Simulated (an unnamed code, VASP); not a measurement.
# Cross-check of CrB between VASP and the unnamed code

Wanted: the spread between two codes on one cell, functional and k mesh.

Program: the unnamed code. Level of theory: plane waves, with VASP 6.6.1 beside it; single point at PBEsol. Results are calculated unless marked as measured.

### 1. The starting structure

Symmetry: P1, No. 1, triclinic system. The conventional cell has a = 2.932 Å, b = 2.969 Å, c = 4.200 Å, α = 110.70°, β = 90.00°, γ = 90.00°. Nearest to Cr lie 7 B at 2.07 to 2.33 Å. Nearest to Cr lie 7 B at 2.18 to 2.31 Å. Nearest to B lie 2 B at 1.77 to 1.83 Å and 7 Cr at 2.16 to 2.33 Å. B has 2 B at 1.77 to 1.83 Å and 7 Cr at 2.07 to 2.31 Å nearest. Farther neighbours are not listed.

### 2. VASP: single point, PBEsol

A single point gives forces, pressure and levels at one fixed geometry, so differences don't come from the geometry; what else differs is listed under the comparison.

Lines of VASP's logs that name or quote its potential files are left out.

Contents of INCAR:

```
SYSTEM = CrB
PREC = Accurate
ENCUT = 420
EDIFF = 1E-06
NELM = 100
ISMEAR = -1
SIGMA = 0.05
LREAL = .FALSE.
ALGO = Normal
GGA = PS
NBANDS = 21
ISPIN = 2
MAGMOM = 3 3 0 0
LASPH = .TRUE.
LMAXMIX = 4
LORBIT = 11
LWAVE = .FALSE.
LCHARG = .FALSE.
KPAR = 4
ISIF = 2
```

Contents of POSCAR:

```
CrB
1.0
    1.4845000000     -3.9290000000      0.0000000000
    1.4845000000      3.9290000000      0.0000000000
    0.0000000000      0.0000000000      2.9320000000
Cr B
2 2
Direct
    0.8444230000      0.1266050000      0.2430480000
    0.1581710000      0.8525320000      0.7502470000
    0.5569360000      0.4327550000      0.2501400000
    0.4410650000      0.5812210000      0.7621670000
```

Contents of KPOINTS:

```
Automatic mesh
0
Gamma
8 8 8
0 0 0
```

Potentials, in the order of the species: Cr and B (PBE family, release 64).

Started as:

```console
mpirun -np 4 vasp_std
```

Numbers of over 12 decimals in the logs are rounded to 6 here.

The log of the run:

```text
[banner, memory and clock lines left out]
running    4 mpi-ranks, on    1 nodes
 distrk:  each k-point on    1 cores,    4 groups
 distr:  one band on    1 cores,    1 groups

 POSCAR found type information on POSCAR CrB
 POSCAR found :  2 types and       4 ions
|                                                                             |
|               ----> ADVICE to this user running VASP <----                  |
|                                                                             |
|     You enforced a specific xc type in the INCAR file but a different       |
|     [... a line on the potential file left out ...]
|     I HOPE YOU KNOW WHAT YOU ARE DOING!                                     |
|                                                                             |

 LDA part: xc-table for (Slater+PW92), standard interpolation
 POSCAR, INCAR and KPOINTS ok, starting setup
 FFT: planning ... GRIDC
 FFT: planning ... GRID_SOFT
 FFT: planning ... GRID
 WAVECAR not read
 entering main loop
       N       E                     dE             d eps       ncg     rms          rms(c)
DAV:   1     0.714593961926E+02    0.71459E+02   -0.61116E+03 22384   0.807E+02
DAV:   2    -0.373054582519E+02   -0.10876E+03   -0.98184E+02 21975   0.195E+02
DAV:   3    -0.434255803975E+02   -0.61201E+01   -0.58274E+01 25910   0.546E+01
DAV:   4    -0.435544571652E+02   -0.12888E+00   -0.12824E+00 26322   0.782E+00
DAV:   5    -0.435563774400E+02   -0.19203E-02   -0.19197E-02 27206   0.884E-01    0.333E+01
DAV:   6    -0.385186421941E+02    0.50377E+01   -0.23829E+01 30904   0.883E+01    0.114E+01
DAV:   7    -0.387549351295E+02   -0.23629E+00   -0.14572E+01 29596   0.687E+01    0.162E+01
DAV:   8    -0.367334023494E+02    0.20215E+01   -0.79326E+00 31511   0.323E+01    0.469E+00
DAV:   9    -0.366032860960E+02    0.13012E+00   -0.15562E-01 31713   0.627E+00    0.195E+00
DAV:  10    -0.365808670912E+02    0.22419E-01   -0.25872E-02 34362   0.228E+00    0.113E+00
DAV:  11    -0.365776998060E+02    0.31673E-02   -0.51449E-03 33556   0.836E-01    0.235E-01
DAV:  12    -0.365778042150E+02   -0.10441E-03   -0.80678E-04 31774   0.211E-01    0.922E-02
DAV:  13    -0.365778246124E+02   -0.20397E-04   -0.68568E-05 30650   0.968E-02    0.197E-02
DAV:  14    -0.365778280113E+02   -0.33989E-05   -0.10027E-05 28182   0.256E-02    0.145E-02
DAV:  15    -0.365778292843E+02   -0.12729E-05   -0.20613E-06 15527   0.190E-02    0.548E-03
DAV:  16    -0.365778287476E+02    0.53663E-06   -0.85750E-07 12626   0.923E-03
   1 F= -.36577829E+02 E0= -.36565954E+02  d E =-.237496E-01  mag=     0.0002
```

From OUTCAR (step 2):

```text
ion  position               nearest neighbor table
   1  0.844  0.127  0.243-   4 2.07   4 2.15   3 2.16   4 2.18   3 2.20   4 2.25   3 2.33   2 2.60
                             2 2.62   2 2.66   2 2.69   2 2.72   2 2.75
   2  0.158  0.853  0.750-   4 2.18   3 2.18   3 2.18   3 2.23   3 2.23   4 2.29   4 2.31   1 2.60
                             1 2.62   1 2.66   1 2.69   1 2.72   1 2.75
   3  0.557  0.433  0.250-   4 1.77   4 1.83   1 2.16   2 2.18   2 2.18   1 2.20   2 2.23   2 2.23
                             1 2.33
   4  0.441  0.581  0.762-   3 1.77   3 1.83   1 2.07   1 2.15   1 2.18   2 2.18   1 2.25   2 2.29
                             2 2.31

  LATTYP: Found a base centered orthorhombic cell.
 ALAT       =     2.9690000000
 B/A-ratio  =     2.6466823846
 C/A-ratio  =     0.9875378915

 Subroutine GETGRP returns: Found  1 space group operations
 (whereof  1 operations were pure point group operations)

The static configuration has the point symmetry C_1 .

 Found    260 irreducible k-points:

   k-points           NKPTS =    260   k-points in BZ     NKDIM =    260   number of bands    NBANDS=     21

   dimension x,y,z NGX =    28 NGY =   28 NGZ =   20
   dimension x,y,z NGXF=    56 NGYF=   56 NGZF=   40

   ENCUT  =  420.0 eV  30.87 Ry    5.56 a.u.   7.02  7.02  4.90*2*pi/ulx,y,z

   NELECT =      18.0000    total number of electrons

 k-points in reciprocal lattice and weights: Automatic mesh
   0.00000000  0.00000000  0.00000000       0.002
   0.12500000 -0.00000000  0.00000000       0.004
  -0.00000000  0.12500000  0.00000000       0.004
   0.25000000 -0.00000000  0.00000000       0.004
  -0.00000000  0.25000000  0.00000000       0.004
   0.37500000  0.00000000  0.00000000       0.004
   0.00000000  0.37500000  0.00000000       0.004
   0.50000000 -0.00000000  0.00000000       0.002
  -0.00000000  0.50000000  0.00000000       0.002
[...]
-0.37500000  0.37500000  0.50000000       0.004
   0.50000000  0.50000000  0.50000000       0.002

 average (electrostatic) potential at core
       1 -40.7545       2 -40.6965       3 -24.3804       4 -24.3963

 E-fermi :   8.2691

 spin component 1
 k-point     1 :       0.0000    0.0000    0.0000
  band No.  band energies     occupation
    ...
      6       5.3127      1.00000
      7       6.5228      1.00000
      8       7.4880      1.00000
      9       7.7741      0.99995
     10       8.2542      0.57424
     11       8.6411      0.00059
     12       8.8754      0.00001
     13       9.3708      0.00000
     14      12.1074      0.00000
     15      13.0029      0.00000
    ...

 k-point     2 :       0.1250   -0.0000    0.0000
  band No.  band energies     occupation
    ...
      6       5.5214      1.00000
      7       6.9952      1.00000
      8       7.1018      1.00000
      9       7.3689      1.00000
     10       7.7113      0.99999
     11       8.6832      0.00025
     12       9.3590      0.00000
     13       9.9991      0.00000
     14      11.7921      0.00000
     15      12.4913      0.00000
    ...

 k-point     3 :      -0.0000    0.1250    0.0000
  band No.  band energies     occupation
    ...
      6       5.5306      1.00000
      7       6.8882      1.00000
      8       7.1117      1.00000
      9       7.5119      1.00000
     10       7.6598      0.99999
     11       8.7015      0.00018
     12       9.4736      0.00000
     13       9.9627      0.00000
     14      11.7683      0.00000
     15      12.4805      0.00000
    ...

 k-point     4 :       0.2500   -0.0000    0.0000
  band No.  band energies     occupation
    ...
      6       5.6746      1.00000
      7       6.7000      1.00000
      8       7.1698      1.00000
      9       7.3245      1.00000
     10       7.8022      0.99991
     11       8.2895      0.39966
     12       9.5073      0.00000
     13      10.6400      0.00000
     14      11.1988      0.00000
     15      12.0666      0.00000
    ...

 k-point     5 :      -0.0000    0.2500    0.0000
  band No.  band energies     occupation
    ...
      6       5.5263      1.00000
      7       6.6464      1.00000
      8       7.1245      1.00000
      9       7.3562      1.00000
     10       8.0341      0.99099
     11       8.3214      0.26003
     12       9.6027      0.00000
     13      10.5509      0.00000
     14      11.2279      0.00000
     15      12.1479      0.00000
    ...

 k-point     6 :       0.3750    0.0000    0.0000
  band No.  band energies     occupation
    ...
      6       5.6694      1.00000
      7       6.4231      1.00000
      8       6.8579      1.00000
      9       7.7201      0.99998
     10       7.8579      0.99973
     11       8.6502      0.00049
     12       9.2742      0.00000
     13       9.7163      0.00000
     14      11.7608      0.00000
     15      11.9610      0.00000
    ...

  Total       -3.2954029     -2.3083732     -2.6802045      0.2879579      0.0119823      0.1543393
  in kB     -154.3700031   -108.1335397   -125.5516193     13.4891129      0.5612981      7.2298767
  external PRESSURE =    -129.3517207 kB  Pullay stress =       0.0000000 kB

  energy-cutoff  :      420.00
  volume of cell :       34.20
      direct lattice vectors                 reciprocal lattice vectors
     1.484500000 -3.929000000  0.000000000     0.336813742 -0.127258844  0.000000000
     1.484500000  3.929000000  0.000000000     0.336813742  0.127258844  0.000000000
     0.000000000  0.000000000  2.932000000     0.000000000  0.000000000  0.341064120

 POSITION                                       TOTAL-FORCE (eV/Angst)
 -----------------------------------------------------------------------------------
      1.44149     -2.82031      0.71262         0.836165      0.431538      0.562649
      1.50039      2.72814      2.19972        -0.202469      1.206149      0.021026
      1.46920     -0.48791      0.73341         0.044784     -0.604049      0.195928
      1.51758      0.55067      2.23467        -0.678480     -1.033637     -0.779604
 -----------------------------------------------------------------------------------
    total drift:                               -0.000052      0.000257      0.000011

  FREE ENERGIE OF THE ION-ELECTRON SYSTEM (eV)
  ---------------------------------------------------
  free  energy   TOTEN  =       -36.5778287476 eV

  energy  without entropy=      -36.5540791366  energy(sigma->0) =      -36.56595394

 total charge
# of ion       s       p       d       tot
------------------------------------------
    1        0.484   0.820   4.607   5.910
    2        0.467   0.777   4.553   5.797
    3        0.690   1.245   0.000   1.936
    4        0.699   1.259   0.000   1.958
--------------------------------------------------
tot          2.341   4.100   9.160  15.601

 magnetization (x)
# of ion       s       p       d       tot
------------------------------------------
    1       -0.000  -0.000  -0.000  -0.000
    2        0.000   0.000   0.001   0.001
    3       -0.000  -0.000   0.000  -0.000
    4       -0.000  -0.000   0.000  -0.000
--------------------------------------------------
tot         -0.000  -0.000   0.000   0.000

[... 6 further parts left out ...]
```

The moments of VASP's start collapse, so its state is non-magnetic. The PAW data sets were made with PBE, which is usual practice but a small mismatch for other functionals. The data set Cr keeps the semicore shell frozen, which is cheaper and a little less accurate.

(Continued in part 2 of 2.)

[Lines on the potential files, build, host, timing and source positions are cut from VASP's logs without a mark.]

[Logs are printed without paths, hosts, clocks, repeated set-up lines and the standing remarks that a program may print on its own settings, such as how far it seeks lower states.]

[Hosts, paths, dates, database ids (printed as entryN), source tags and the programs' standing remarks are cut or masked in the printed files.]
